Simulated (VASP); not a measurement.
# YS (Fm-3m) in VASP: notebook

Aim: see how the results for YS move with the level of theory and the settings. Levels: PBEsol+D3(BJ), LDA, PBEsol. Tasks: single point.

All numbers are computed with VASP 6.6.1; they aren't measurements. Logs are shortened: lines on timing, memory, paths and dates and some standing lists are left out, and cuts for length are marked.

## 1. The cell of the first run

The structure is cubic, space group Fm-3m (No. 225). Conventional cell: a = 5.401 Å, b = 5.401 Å, c = 5.401 Å, α = 90.00°, β = 90.00°, γ = 90.00°. Y (site symmetry m-3m) has 6 S at 2.70 Å within 3.6 Å. S (site symmetry m-3m) has 6 Y at 2.70 Å within 3.6 Å.

## 2. Single point, PBEsol+D3(BJ)

INCAR

```
SYSTEM = YS
  PREC = Accurate
  ENCUT = 520
  EDIFF = 1E-6
  ISMEAR = 1
  SIGMA = 0.1
  LREAL = .False.
  LASPH = .True.
  NELM = 80
  ALGO = Normal
  ISIF = 2
  LWAVE = .False.
  LCHARG = .False.
  GGA = PS
  IVDW = 12
  NBANDS = 16
```

KPOINTS

```
Automatic mesh
0
Gamma
  9 9 9
  0 0 0
```

POSCAR

```
YS
1.0
    0.0000000000      2.7003219364      2.7003219364
    2.7003219364      0.0000000000      2.7003219364
    2.7003219364      2.7003219364      0.0000000000
Y S
1 1
Direct
    0.5000000000      0.5000000000      0.5000000000
    0.0000000000      0.0000000000      0.0000000000
```

Potentials or basis: VASP PAW PBE potentials, release 64 (Y_sv, S).

On the command line:

```bash
> cat potpaw_PBE.64/Y_sv/POTCAR potpaw_PBE.64/S/POTCAR > POTCAR
> mpirun -np 1 vasp_std > vasp.out
```

OUTCAR:

```text
SYSTEM = YS
   PREC = Accurate
   ENCUT = 520
   EDIFF = 1E-6
   ISMEAR = 1
   LREAL = .False.
   LASPH = .True.
   NELM = 80
   ISIF = 2
   GGA = PS
   IVDW = 12
 IVDW          = 12

 ion  position               nearest neighbor table
   1  0.500  0.500  0.500-   2 2.70   2 2.70   2 2.70   2 2.70   2 2.70   2 2.70
   2  0.000  0.000  0.000-   1 2.70   1 2.70   1 2.70   1 2.70   1 2.70   1 2.70

  LATTYP: Found a face centered cubic cell.
 ALAT       =     5.4006438728

  Lattice vectors:

 A1 = (   0.0000000000,   2.7003219364,   2.7003219364)
 A2 = (   2.7003219364,   0.0000000000,   2.7003219364)
 A3 = (   2.7003219364,   2.7003219364,   0.0000000000)

Analysis of symmetry for initial positions (statically):
=====================================================================
 Subroutine PRICEL returns:
 Original cell was already a primitive cell.

 Routine SETGRP: Setting up the symmetry group for a
 face centered cubic supercell.

 Subroutine GETGRP returns: Found 48 space group operations
 (whereof 48 operations were pure point group operations)
 out of a pool of 48 trial point group operations.

The static configuration has the point symmetry O_h .

Analysis of symmetry for dynamics (positions and initial velocities):
=====================================================================
 Subroutine PRICEL returns:
 Original cell was already a primitive cell.

 Routine SETGRP: Setting up the symmetry group for a
 face centered cubic supercell.

 Subroutine GETGRP returns: Found 48 space group operations
 (whereof 48 operations were pure point group operations)
 out of a pool of 48 trial point group operations.

The dynamic configuration has the point symmetry O_h .

 Subroutine INISYM returns: Found 48 space group operations
 (whereof 48 operations are pure point group operations),
 and found     1 'primitive' translations

----------------------------------------------------------------------------------------

                                     Primitive cell

  volume of cell :      39.3801

  direct lattice vectors                    reciprocal lattice vectors
     0.000000000  2.700321936  2.700321936    -0.185163107  0.185163107  0.185163107
     2.700321936  0.000000000  2.700321936     0.185163107 -0.185163107  0.185163107
     2.700321936  2.700321936  0.000000000     0.185163107  0.185163107 -0.185163107

  length of vectors
     3.818831905  3.818831905  3.818831905     0.320711909  0.320711909  0.320711909

  position of ions in fractional coordinates (direct lattice)
     0.500000000  0.500000000  0.500000000
     0.000000000  0.000000000  0.000000000

  ion indices of the primitive-cell ions
   primitive index   ion index
                 1           1
                 2           2

----------------------------------------------------------------------------------------

 KPOINTS: Automatic mesh

Automatic generation of k-mesh.
 Grid dimensions read from file:
 generate k-points for:    9    9    9

 Generating k-lattice:

  Cartesian coordinates                     Fractional coordinates (reciprocal lattice)
    -0.020573679  0.020573679  0.020573679     0.111111111  0.000000000  0.000000000
     0.020573679 -0.020573679  0.020573679     0.000000000  0.111111111  0.000000000
     0.020573679  0.020573679 -0.020573679     0.000000000  0.000000000  0.111111111

  Length of vectors
     0.035634657  0.035634657  0.035634657

  Shift w.r.t. Gamma in fractional coordinates (k-lattice)
     0.000000000  0.000000000  0.000000000

 Subroutine IBZKPT returns following result:
 ===========================================

 Found     35 irreducible k-points:

 Following reciprocal coordinates:
            Coordinates               Weight
  0.000000  0.000000  0.000000      1.000000
  0.111111  0.000000  0.000000      8.000000
  0.222222  0.000000  0.000000      8.000000
  0.333333  0.000000  0.000000      8.000000
  0.444444  0.000000  0.000000      8.000000
  0.111111  0.111111  0.000000      6.000000
[... 16 lines left out ...]
 -0.333333  0.333333  0.000000     12.000000
  0.444444  0.444444  0.000000      6.000000
 [... further k-points ...]
   k-points           NKPTS =     35   k-points in BZ     NKDIM =     35   number of bands    NBANDS=     16
   number of dos      NEDOS =    301   number of ions     NIONS =      2
   total plane-waves  NPLWV =  21952
   dimension x,y,z NGX =    28 NGY =   28 NGZ =   28
   dimension x,y,z NGXF=    56 NGYF=   56 NGZF=   56
   ions per type =               1   1
   NGX,Y,Z   is equivalent  to a cutoff of  12.19, 12.19, 12.19 a.u.
   NGXF,Y,Z  is equivalent  to a cutoff of  24.38, 24.38, 24.38 a.u.
 SYSTEM =  YS
   PREC   = accura    normal or accurate (medium, high low for compatibility)
   ISTART =      0    job   : 0-new  1-cont  2-samecut
   ICHARG =      2    charge: 1-file 2-atom 10-const
   ISPIN  =      1    spin polarized calculation?
   LNONCOLLINEAR =      F non collinear calculations
   LSORBIT =      F    spin-orbit coupling
   LASPH  =      T    aspherical Exc in radial PAW
   ENCUT  =  520.0 eV  38.22 Ry    6.18 a.u.   7.10  7.10  7.10*2*pi/ulx,y,z
   NELM   =     80;   NELMIN=  2; NELMDL= -5     # of ELM steps
   EDIFF  = 0.1E-05   stopping-criterion for ELM
   LREAL  =      F    real-space projection
   EDIFFG = 0.1E-04   stopping-criterion for IOM
   NSW    =      0    number of steps for IOM
   IBRION =     -1    ionic relax: 0-MD 1-quasi-New 2-CG
   NFREE  =      0    steps in history (QN), initial steepest desc. (CG)
   ISIF   =      2    stress and relaxation
   ISYM   =      2    0-nonsym 1-usesym 2-fastsym
   POTIM  = 0.5000    time-step for ionic-motion
   TEBEG  =    0.0;   TEEND  =   0.0 temperature during run
   PSTRESS=    0.0 pullay stress
   NELECT =      17.0000    total number of electrons
   NUPDOWN=      -1.0000    fix difference up-down
   EMIN   =  10.00;   EMAX   =-10.00  energy-range for DOS
   EFERMI =   0.00;   METHOD = LEGACY
   ISMEAR =     1;   SIGMA  =   0.10  broadening in eV -4-tet -1-fermi 0-gaus
   EFERMI_NEDOS =   21; number of points for ismear=-14 and -15
   IALGO  =     38    algorithm
   IMIX   =      4    mixing-type and parameters
     AMIX     =   0.40;   BMIX     =  1.00
     AMIX_MAG =   1.60;   BMIX_MAG =  1.00
  volume/ion in A,a.u.               =      19.69       132.87
  Fermi-wavevector in a.u.,A,eV,Ry     =   1.237273  2.338107 20.828409  1.530845
  Thomas-Fermi vector in A             =   2.371847
   LORBIT       =      0    0 simple, 1 ext, 2 COOP (PROOUT), +10 PAW based schemes
   GGA     = PS    functional components
   LHFCALC =     F    Hartree Fock is set to
   AEXX    =    0.0000 exact exchange contribution
   IVDW    =    12    specifies the selected vdW correction
   LEPSILON=     F    determine dielectric tensor
   LRPA    =     F    only Hartree local field effects (RPA)
 non-spin polarized calculation
 Methfessel and Paxton  Order N= 1 SIGMA  =   0.10
  energy-cutoff  :      520.00
  volume of cell :       39.38
 maximum number of plane-waves:      1070
   NGX = 15   NGY = 15   NGZ = 15

 number of electron      16.9999998 magnetization

 Free energy of the ion-electron system (eV)
  ---------------------------------------------------
  ext. energy  EPLUGINS =         0.00000000
  ---------------------------------------------------
  free energy    TOTEN  =       -15.46606974 eV

  energy without entropy =      -15.46448261  energy(sigma->0) =      -15.46554070

 E-fermi :   7.0842     XC(G=0): -10.9053

 val. band max:        7.0774020271   @ k =   0.4444   0.2222   0.1111
 cond. band min:       7.1292765696   @ k =   0.1111   0.0000   0.0000
 fundamental gap:      0.0518745424
 Fermi energy:         7.0841995340

 k-point     1 :       0.0000    0.0000    0.0000
  band No.  band energies     occupation
      1     -35.9897      2.00000
      2     -15.9511      2.00000
      3     -15.9511      2.00000
      4     -15.9511      2.00000
      5      -8.1431      2.00000
      6       3.7366      2.00000
[... 8 lines left out ...]
     15      13.9364      0.00000
     16      20.2183      0.00000

 k-point     2 :       0.1111    0.0000    0.0000
  band No.  band energies     occupation
      1     -35.9852      2.00000
      2     -16.0211      2.00000
      3     -15.9557      2.00000
      4     -15.9557      2.00000
      5      -7.9816      2.00000
      6       3.0310      2.00000
[... 8 lines left out ...]
     15      14.5450      0.00000
     16      19.0561      0.00000

 k-point     3 :       0.2222    0.0000    0.0000
  band No.  band energies     occupation
      1     -35.9738      2.00000
      2     -16.1906      2.00000
      3     -15.9673      2.00000
      4     -15.9673      2.00000
      5      -7.5615      2.00000
      6       1.7346      2.00000
[... 8 lines left out ...]
     15      15.6338      0.00000
     16      17.7003      0.00000

 k-point     4 :       0.3333    0.0000    0.0000
  band No.  band energies     occupation
      1     -35.9609      2.00000
      2     -16.3715      2.00000
      3     -15.9805      2.00000
      4     -15.9805      2.00000
      5      -7.0511      2.00000
      6       0.5768      2.00000
[... 8 lines left out ...]
     15      15.6198      0.00000
     16      15.6203      0.00000
[... 324 lines left out ...]
 k-point    22 :      -0.4444    0.3333    0.0000
  band No.  band energies     occupation
      1     -35.9411      2.00000
      2     -16.3122      2.00000
      3     -16.1843      2.00000
      4     -16.0681      2.00000
      5      -7.1903      2.00000
      6       1.3561      2.00000
[... 8 lines left out ...]
     15      14.4737      0.00000
     16      16.8380      0.00000

 k-point    23 :      -0.3333    0.3333    0.0000
  band No.  band energies     occupation
      1     -35.9423      2.00000
      2     -16.2993      2.00000
      3     -16.2299      2.00000
      4     -16.0388      2.00000
      5      -7.0157      2.00000
      6       0.8990      2.00000
[... 8 lines left out ...]
     15      14.7604      0.00000
     16      15.5771      0.00000

 k-point    24 :       0.4444    0.4444    0.0000
  band No.  band energies     occupation
      1     -35.9410      2.00000
      2     -16.3355      2.00000
      3     -16.1000      2.00000
      4     -16.1000      2.00000
      5      -7.4533      2.00000
      6       1.4711      2.00000
[... 8 lines left out ...]
     15      15.0872      0.00000
     16      17.6236      0.00000

 [... further k-points ...]

------------------------ aborting loop because EDIFF is reached ----------------------------------------

 Edisp (eV)   -0.84482

 E8    (eV) :    -0.5813

  FORCE on cell =-STRESS in cart. coord.  units (eV):
  Direction    XX          YY          ZZ          XY          YZ          ZX
  --------------------------------------------------------------------------------------
  -------------------------------------------------------------------------------------
  Total       0.00223     0.00223     0.00223    -0.00000    -0.00000    -0.00000
  in kB       0.09077     0.09077     0.09077    -0.00000    -0.00000    -0.00000
  external pressure =        0.09 kB  Pullay stress =        0.00 kB

 VOLUME and BASIS-vectors are now :
 -----------------------------------------------------------------------------
  energy-cutoff  :      520.00
  volume of cell :       39.38
      direct lattice vectors                 reciprocal lattice vectors
     0.000000000  2.700321936  2.700321936    -0.185163107  0.185163107  0.185163107
     2.700321936  0.000000000  2.700321936     0.185163107 -0.185163107  0.185163107
     2.700321936  2.700321936  0.000000000     0.185163107  0.185163107 -0.185163107

 POSITION                                       TOTAL-FORCE (eV/Angst)
 -----------------------------------------------------------------------------------
      2.70032      2.70032      2.70032         0.000000      0.000000      0.000000
      0.00000      0.00000      0.00000        -0.000000     -0.000000     -0.000000
 -----------------------------------------------------------------------------------
    total drift:                                0.000000      0.000000      0.000000

  FREE ENERGIE OF THE ION-ELECTRON SYSTEM (eV)
  ---------------------------------------------------
  free  energy   TOTEN  =       -16.3108943097 eV

  energy  without entropy=      -16.3093071749  energy(sigma->0) =      -16.31036526
```

Run time: 24 s. Hardware: 1 thread of AMD EPYC 7R43 (Zen 3), shared host; peak memory 0.15 GiB.

Results:

- Free energy: -16.3109 eV
- Pressure: 0.0 GPa
- Band gap on the k mesh: zero (an odd number of electrons rules out a gap without spin polarisation)
- Dispersion energy per atom: -0.422 eV

Caveat: the PAW data sets were made with another functional, which shifts forces and pressure a little.

## 3. Single point, LDA

This run uses another cell than the first one, of 19.87 Å³/atom.

INCAR

```
ALGO = Normal ; EDIFF = 1E-6
ENCUT = 520 ; GGA = CA
ISIF = 2 ; ISMEAR = 1
LASPH = T ; LCHARG = F
LREAL = F ; LWAVE = F
NBANDS = 16 ; NELM = 60
PREC = Accurate ; SIGMA = 0.1
```

KPOINTS

```
k-points
0
Gamma
  9 9 9
```

POSCAR

```
YS
1.0
    0.0000000000      2.7084950325      2.7084950325
    2.7084950325      0.0000000000      2.7084950325
    2.7084950325      2.7084950325      0.0000000000
Y S
1 1
Direct
    0.5000000000      0.5000000000      0.5000000000
    0.0000000000      0.0000000000      0.0000000000
```

Potentials or basis: VASP PAW LDA potentials, release 64 (Y_sv, S).

On the command line:

```bash
> cat potpaw_LDA.64/Y_sv/POTCAR potpaw_LDA.64/S/POTCAR > POTCAR
> mpirun -np 1 vasp_std > vasp.out
```

Wall time 20 s (1 thread of AMD EPYC 7R43 (Zen 3), shared host); peak memory 0.13 GiB.

Results (log left out):

```
Free energy            : -16.0506 eV
Pressure               : 0.1 GPa
Band gap on the k mesh : zero (an odd number of electrons rules out a gap without spin polarisation)
```

Levels at points of the mesh, in eV from the Fermi level:
```csv
k point,band 6,band 7,band 8,band 9,band 10,band 11,band 12,band 13
"(0.00, 0.00, 0.00)",-3.32,-3.32,-3.32,-0.23,-0.23,-0.23,0.66,0.66
```

[end of part 1 of 2]
